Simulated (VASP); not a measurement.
VASP, PAW. Band gap of Li2O (antifluorite) (no spin-orbit coupling).

```csv
level,band gap (eV)
SCAN (own cell),5.69
PBEsol (own cell),4.86
```

Estimate the band gap from revTPSS (own cell), PBE-D3(BJ) (own cell), optB88-vdW (own cell) and from experiment.

```json
{
 "revTPSS (own cell)": "4.95 eV",
 "PBE-D3(BJ) (own cell)": "5.08 eV",
 "optB88-vdW (own cell)": "5.17 eV",
 "measured": "8.00 eV (as given by Das et al., (2018), arXiv:1807.05623)"
}
```

Only levels that ran to the end are used. Left out are those held back, those with too coarse a band path, GW runs whose mesh misses a band edge, hybrids' fits of cells that aren't cubic and levels without matching references; a question may draw on a part of the rest.

The compound is Li2O in the antifluorite structure.
